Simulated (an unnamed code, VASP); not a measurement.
# Cross-check of Ti3Zn2O8 (P4_332) between VASP and the unnamed code, part 2 of 2

Wanted: the spread between two codes on one cell, functional and k mesh. Of the first pair: The structure shown is the start of the unnamed-code relaxation below; VASP solves that cell, so the two are compared at the walk's first step.

VASP 6.6.1 and the unnamed code.

So far: The structure; the unnamed code: relaxation, PBEsol.

## (3) VASP: single point, PBEsol, start cell, pair 1

Level of this step: PBEsol, no spin polarisation; plane waves and PAW (Ti_sv, Zn, O) (VASP).

The same cell, functional, mesh and smearing now go to VASP, with its own data sets.

Lines of VASP's logs that name or quote its potential files are left out.

INCAR reads:

```
SYSTEM = Ti3Zn2O8
PREC = Accurate
ENCUT = 520
EDIFF = 1E-06
NELM = 120
ISMEAR = -1
SIGMA = 0.01
LREAL = Auto
ALGO = Normal
GGA = PS
NBANDS = 256
LASPH = .TRUE.
LORBIT = 11
LWAVE = .FALSE.
LCHARG = .FALSE.
ISIF = 2
GGA_COMPAT = .FALSE.
EFERMI = MIDGAP
KPAR = 4
```

POSCAR reads:

```
Ti3Zn2O8
1.0
    8.3875740000      0.0000000000      0.0000000000
    0.0000000000      8.3875740000      0.0000000000
    0.0000000000      0.0000000000      8.3875740000
Ti Zn O
12 8 32
Direct
    0.6250000298      0.1360444629      0.1139555967
    0.6139555967      0.8749999702      0.8639555371
    0.6360444629      0.3860444033      0.3749999702
    0.3639555371      0.8860444033      0.1250000298
    0.8860444033      0.1250000298      0.3639555371
    0.1139555967      0.6250000298      0.1360444629
    0.3860444033      0.3749999702      0.6360444629
    0.8639555371      0.6139555967      0.8749999702
    0.1360444629      0.1139555967      0.6250000298
    0.3749999702      0.6360444629      0.3860444033
    0.8749999702      0.8639555371      0.6139555967
    0.1250000298      0.3639555371      0.8860444033
    0.2552142014      0.2552142014      0.2552142014
    0.0052141418      0.4947858582      0.5052141418
    0.4947858582      0.5052141418      0.0052141418
    0.5052141418      0.0052141418      0.4947858582
    0.7552142014      0.2447857986      0.7447857986
    0.2447857986      0.7447857986      0.7552142014
    0.7447857986      0.7552142014      0.2447857986
    0.9947858582      0.9947858582      0.9947858582
    0.1101242147      0.1434643676      0.8586268211
    0.6101242147      0.3565356324      0.1413731789
    0.1434643676      0.8586268211      0.1101242147
    0.8565356324      0.3586268211      0.3898757853
    0.8586268211      0.1101242147      0.1434643676
    0.6413731789      0.8898757853      0.6434643676
    0.3601242743      0.6086267614      0.6065355727
    0.8601242743      0.8913732386      0.3934644273
    0.6398757257      0.1086267614      0.8934644273
    0.8913732386      0.3934644273      0.8601242743
    0.8934644273      0.6398757257      0.1086267614
    0.3934644273      0.8601242743      0.8913732386
    0.6086267614      0.6065355727      0.3601242743
    0.6065355727      0.3601242743      0.6086267614
    0.1086267614      0.8934644273      0.6398757257
    0.3913732386      0.1065355727      0.1398757257
    0.1065355727      0.1398757257      0.3913732386
    0.1413731789      0.6101242147      0.3565356324
    0.3586268211      0.3898757853      0.8565356324
    0.6434643676      0.6413731789      0.8898757853
    0.3908831088      0.3908831088      0.3908831088
    0.1408830491      0.3591169509      0.6408830491
    0.6408830491      0.1408830491      0.3591169509
    0.3591169509      0.6408830491      0.1408830491
    0.1091168912      0.6091168912      0.8908831088
    0.8908831088      0.1091168912      0.6091168912
    0.6091168912      0.8908831088      0.1091168912
    0.8591169509      0.8591169509      0.8591169509
    0.1398757257      0.3913732386      0.1065355727
    0.8898757853      0.6434643676      0.6413731789
    0.3898757853      0.8565356324      0.3586268211
    0.3565356324      0.1413731789      0.6101242147
```

KPOINTS reads:

```
Automatic mesh
0
Gamma
3 3 3
0 0 0
```

PAW data sets: Ti_sv, Zn and O (PBE family, release 64).

Run with:

```sh
$ mpirun -np 8 vasp_std
```

Numbers of over 12 decimals in the logs are rounded to 6 here.

Log:

```text
[banner, memory and clock lines left out]
running    8 mpi-ranks, on    1 nodes
[...]
|                                                                             |
|           W    W    AA    RRRRR   N    N  II  N    N   GGGG   !!!           |
|           W    W   A  A   R    R  NN   N  II  NN   N  G    G  !!!           |
|           W    W  A    A  R    R  N N  N  II  N N  N  G       !!!           |
|           W WW W  AAAAAA  RRRRR   N  N N  II  N  N N  G  GGG   !            |
|           WW  WW  A    A  R   R   N   NN  II  N   NN  G    G                |
|           W    W  A    A  R    R  N    N  II  N    N   GGGG   !!!           |
|                                                                             |
|     For optimal performance we recommend to set                             |
|       NCORE = 2 up to number-of-cores-per-socket                            |
|     NCORE specifies how many cores store one orbital (NPAR=cpu/NCORE).      |
|     This setting can greatly improve the performance of VASP for DFT.       |
[...]
|                                                                             |
|     You enforced a specific xc type in the INCAR file but a different       |
|     [... a line on the potential file left out ...]
|     I HOPE YOU KNOW WHAT YOU ARE DOING!                                     |
|                                                                             |

 LDA part: xc-table for (Slater+PW92), standard interpolation
 POSCAR, INCAR and KPOINTS ok, starting setup
[...]
entering main loop
       N       E                     dE             d eps       ncg     rms          rms(c)
DAV:   1     0.727374117784E+04    0.72737E+04   -0.19755E+05  2056   0.216E+03
DAV:   2     0.132600566837E+04   -0.59477E+04   -0.57108E+04  2048   0.665E+02
DAV:   3    -0.272566619768E+03   -0.15986E+04   -0.15012E+04  2312   0.295E+02
DAV:   4    -0.500874408036E+03   -0.22831E+03   -0.22635E+03  2608   0.117E+02
[...]
DAV:  17    -0.415425552705E+03    0.47026E-04   -0.38380E-04  2952   0.624E-02    0.109E-02
DAV:  18    -0.415425555583E+03   -0.28783E-05   -0.28042E-05  2240   0.136E-02    0.356E-03
DAV:  19    -0.415425555847E+03   -0.26411E-06   -0.13217E-06  1264   0.631E-03
   1 F= -.41542556E+03 E0= -.41542556E+03  d E =0.000000E+00
```

From OUTCAR (step 3):

```text
  Total       -5.1388548     -5.1388548     -5.1388548     -0.0000000      0.0000000     -0.0000000
  in kB      -13.9530076    -13.9530076    -13.9530076     -0.0000000      0.0000000     -0.0000000
  external PRESSURE =     -13.9530076 kB  Pullay stress =       0.0000000 kB

 POSITION                                       TOTAL-FORCE (eV/Angst)
 -----------------------------------------------------------------------------------
      5.24223      1.14108      0.95581         0.000000      0.007432     -0.007432
      5.14960      7.33913      7.24649        -0.007432     -0.000000     -0.007432
      5.33487      3.23798      3.14534         0.007432      0.007432     -0.000000
      3.05270      7.43176      1.04845        -0.007432      0.007432     -0.000000
      7.43176      1.04845      3.05270         0.007432     -0.000000     -0.007432
      0.95581      5.24223      1.14108        -0.007432     -0.000000      0.007432
      3.23798      3.14534      5.33487         0.007432      0.000000      0.007432
      7.24649      5.14960      7.33913        -0.007432     -0.007432     -0.000000
      1.14108      0.95581      5.24223         0.007432     -0.007432     -0.000000
      3.14534      5.33487      3.23798         0.000000      0.007432      0.007432
      7.33913      7.24649      5.14960         0.000000     -0.007432     -0.007432
      1.04845      3.05270      7.43176         0.000000     -0.007432      0.007432
      2.14063      2.14063      2.14063         0.045999      0.045999      0.045999
      0.04373      4.15005      4.23752         0.045999     -0.045999      0.045999
[...]
-----------------------------------------------------------------------------------
    total drift:                                0.011310      0.011309      0.014878

  FREE ENERGIE OF THE ION-ELECTRON SYSTEM (eV)
  ---------------------------------------------------
  free  energy   TOTEN  =      -415.4255558473 eV

  energy  without entropy=     -415.4255558473  energy(sigma->0) =     -415.42555585

[... 3 further parts left out ...]
[key lines of the parts left out:]
E-fermi :   3.7609
```

The run ends at a pressure of -1.40 GPa, with forces up to 0.11 eV/Å.

## (4) Differences

Known differences besides the potentials themselves: the cutoff is 420 eV in the unnamed code and 520 eV in VASP (PREC = Accurate, projectors in real space); the unnamed code makes its cores anew for this functional, VASP keeps those of its PBE data sets. Total energies have different zeros and are not compared.

Forces on 7 of the 52 atoms, those with the largest forces and the largest differences (eV/Å; atoms numbered as in POSCAR):

```csv
atom,"unnamed code x, y, z","VASP x, y, z"
O25,"-0.041, -0.015, 0.116","-0.046, 0.003, 0.096"
O26,"0.041, 0.015, 0.116","0.046, -0.003, 0.096"
O27,"-0.015, -0.041, -0.116","0.003, -0.046, -0.096"
O28,"-0.015, 0.041, 0.116","0.003, 0.046, 0.096"
O30,"0.041, 0.116, -0.015","0.046, 0.096, 0.003"
O31,"0.116, 0.015, -0.041","0.096, -0.003, -0.046"
O32,"0.116, -0.015, 0.041","0.096, 0.003, 0.046"
```

The forces differ by 13 meV/Å r.m.s., which is 26.5 % of the r.m.s. force of 0.050 eV/Å (both taken over all components).

## (5) the unnamed code: relaxation, PBEsol

This run makes the geometry at which the two programs are then compared. The cell compared in this pair holds 583.76 Å³, against 590.08 Å³ for the pair before.

The structure compared here is the end of the unnamed-code relaxation.

This is the run of step 2 again, met here at its other cell.

## (6) VASP: single point, PBEsol, relaxed cell, pair 2

The same cell, functional, mesh and smearing now go to VASP, with its own data sets.

Changes to INCAR since step 3:

```diff
@@ -2,3 +2,3 @@
 PREC = Accurate
-ENCUT = 520
+ENCUT = 600
 EDIFF = 1E-06
```

POSCAR reads:

```
Ti3Zn2O8
1.0
    8.3575133073      0.0000000000      0.0000000000
    0.0000000000      8.3575133073      0.0000000000
    0.0000000000      0.0000000000      8.3575133073
Ti Zn O
12 8 32
Direct
    0.6250000000      0.1365993189      0.1134006811
    0.6134006811      0.8750000000      0.8634006811
    0.6365993189      0.3865993189      0.3750000000
    0.3634006811      0.8865993189      0.1250000000
    0.8865993189      0.1250000000      0.3634006811
    0.1134006811      0.6250000000      0.1365993189
    0.3865993189      0.3750000000      0.6365993189
    0.8634006811      0.6134006811      0.8750000000
    0.1365993189      0.1134006811      0.6250000000
    0.3750000000      0.6365993189      0.3865993189
    0.8750000000      0.8634006811      0.6134006811
    0.1250000000      0.3634006811      0.8865993189
    0.2562998988      0.2562998988      0.2562998988
    0.0062998988      0.4937001012      0.5062998988
    0.4937001012      0.5062998988      0.0062998988
    0.5062998988      0.0062998988      0.4937001012
    0.7562998988      0.2437001012      0.7437001012
    0.2437001012      0.7437001012      0.7562998988
    0.7437001012      0.7562998988      0.2437001012
    0.9937001012      0.9937001012      0.9937001012
    0.1099704076      0.1431452176      0.8586921932
    0.6099704076      0.3568547824      0.1413078068
    0.1431452176      0.8586921932      0.1099704076
    0.8568547824      0.3586921932      0.3900295924
    0.8586921932      0.1099704076      0.1431452176
    0.6413078068      0.8900295924      0.6431452176
    0.3599704076      0.6086921932      0.6068547824
    0.8599704076      0.8913078068      0.3931452176
    0.6400295924      0.1086921932      0.8931452176
    0.8913078068      0.3931452176      0.8599704076
    0.8931452176      0.6400295924      0.1086921932
    0.3931452176      0.8599704076      0.8913078068
    0.6086921932      0.6068547824      0.3599704076
    0.6068547824      0.3599704076      0.6086921932
    0.1086921932      0.8931452176      0.6400295924
    0.3913078068      0.1068547824      0.1400295924
    0.1068547824      0.1400295924      0.3913078068
    0.1413078068      0.6099704076      0.3568547824
    0.3586921932      0.3900295924      0.8568547824
    0.6431452176      0.6413078068      0.8900295924
    0.3914103773      0.3914103773      0.3914103773
    0.1414103773      0.3585896227      0.6414103773
    0.6414103773      0.1414103773      0.3585896227
    0.3585896227      0.6414103773      0.1414103773
    0.1085896227      0.6085896227      0.8914103773
    0.8914103773      0.1085896227      0.6085896227
    0.6085896227      0.8914103773      0.1085896227
    0.8585896227      0.8585896227      0.8585896227
    0.1400295924      0.3913078068      0.1068547824
    0.8900295924      0.6431452176      0.6413078068
    0.3900295924      0.8568547824      0.3586921932
    0.3568547824      0.1413078068      0.6099704076
```

KPOINTS is that of step 3.

Run with:

```sh
$ mpirun -np 8 vasp_std
```

Log:

```text
[banner, memory and clock lines left out]
running    8 mpi-ranks, on    1 nodes
[...]
[... a notice as in an earlier step ...]

 [... a notice as in an earlier step ...]

 LDA part: xc-table for (Slater+PW92), standard interpolation
 POSCAR, INCAR and KPOINTS ok, starting setup
[...]
entering main loop
       N       E                     dE             d eps       ncg     rms          rms(c)
DAV:   1     0.771252088682E+04    0.77125E+04   -0.21525E+05  2048   0.238E+03
DAV:   2     0.146116777547E+04   -0.62514E+04   -0.60148E+04  2048   0.718E+02
DAV:   3    -0.252535701365E+03   -0.17137E+04   -0.16008E+04  2360   0.314E+02
DAV:   4    -0.498426462403E+03   -0.24589E+03   -0.24371E+03  2552   0.125E+02
[...]
DAV:  17    -0.415484051769E+03    0.44880E-04   -0.36209E-04  2952   0.637E-02    0.107E-02
DAV:  18    -0.415484054759E+03   -0.29899E-05   -0.33443E-05  2408   0.157E-02    0.402E-03
DAV:  19    -0.415484054942E+03   -0.18248E-06   -0.20207E-06  1288   0.770E-03
   1 F= -.41548405E+03 E0= -.41548405E+03  d E =0.000000E+00
```

Hardware: 8 MPI ranks of AMD EPYC 9R45 (Zen 5), shared host.

From OUTCAR (step 6):

```text
  Total        2.0615593      2.0615593      2.0615593     -0.0000000     -0.0000000     -0.0000000
  in kB        5.6581596      5.6581596      5.6581596     -0.0000000     -0.0000000     -0.0000000
  external PRESSURE =       5.6581596 kB  Pullay stress =       0.0000000 kB

 POSITION                                       TOTAL-FORCE (eV/Angst)
 -----------------------------------------------------------------------------------
      5.22345      1.14163      0.94775         0.000000     -0.021859      0.021859
      5.12650      7.31282      7.21588         0.021859     -0.000000      0.021859
      5.32039      3.23101      3.13407        -0.021859     -0.021859     -0.000000
      3.03713      7.40977      1.04469         0.021859     -0.021859     -0.000000
      7.40977      1.04469      3.03713        -0.021859     -0.000000      0.021859
      0.94775      5.22345      1.14163         0.021859     -0.000000     -0.021859
      3.23101      3.13407      5.32039        -0.021859     -0.000000     -0.021859
      7.21588      5.12650      7.31282         0.021859      0.021859     -0.000000
      1.14163      0.94775      5.22345        -0.021859      0.021859     -0.000000
      3.13407      5.32039      3.23101         0.000000     -0.021859     -0.021859
      7.31282      7.21588      5.12650         0.000000      0.021859      0.021859
      1.04469      3.03713      7.40977         0.000000      0.021859     -0.021859
      2.14203      2.14203      2.14203         0.000040      0.000040      0.000040
      0.05265      4.12611      4.23141         0.000040     -0.000040      0.000040
[...]
-----------------------------------------------------------------------------------
    total drift:                               -0.000001      0.000001      0.000000

  FREE ENERGIE OF THE ION-ELECTRON SYSTEM (eV)
  ---------------------------------------------------
  free  energy   TOTEN  =      -415.4840549416 eV

  energy  without entropy=     -415.4840549416  energy(sigma->0) =     -415.48405494

[... 1 part as in an earlier step ...]

[... 2 further parts left out ...]
[key lines of the parts left out:]
E-fermi :   3.8773
```

The run ends at a pressure of 0.57 GPa, with forces up to 0.031 eV/Å.

## (7) Side by side

What differs besides the data sets and the points named for the pairs above, as far as they apply: the cutoff is 420 eV in the unnamed code and 600 eV in VASP (PREC = Accurate, projectors in real space). Total energies have different zeros and are not compared.

The two programs side by side:

```csv
quantity,unnamed code,VASP,difference
pressure (GPa),-0.04,0.57,-0.60
gap on the k mesh (eV),2.645,2.621,+0.024
```

The largest component of a force difference here is 24 meV/Å. A gap on the mesh is an upper bound, since the band edges may lie between its points.

## (8) Results

```
r.m.s. force difference (single point, PBEsol, start cell, pair 1)   : 13 meV/Å
r.m.s. force difference (single point, PBEsol, relaxed cell, pair 2) : 15 meV/Å
difference in pressure (single point, PBEsol, relaxed cell, pair 2)  : -0.60 GPa
```

What this shows: The r.m.s. force difference is 15 meV/Å (single point, PBEsol, relaxed cell, pair 2), beyond the 12 meV/Å picked in this series as the mark of a large difference. What causes the difference of the single point, PBEsol, start cell, pair 1 pair stays open here. What causes the difference of the single point, PBEsol, relaxed cell, pair 2 pair stays open here. How closely two codes agree says nothing of how well the functional describes the real material.

[Lines on the potential files, build, host, timing and source positions are cut from VASP's logs without a mark.]

[Logs are printed without paths, hosts, clocks, repeated set-up lines and the standing remarks that a program may print on its own settings, such as how far it seeks lower states.]

[Hosts, paths, dates, database ids (printed as entryN), source tags and the programs' standing remarks are cut or masked in the printed files.]

[VASP runs that did not converge can be left out without a line of their own.]
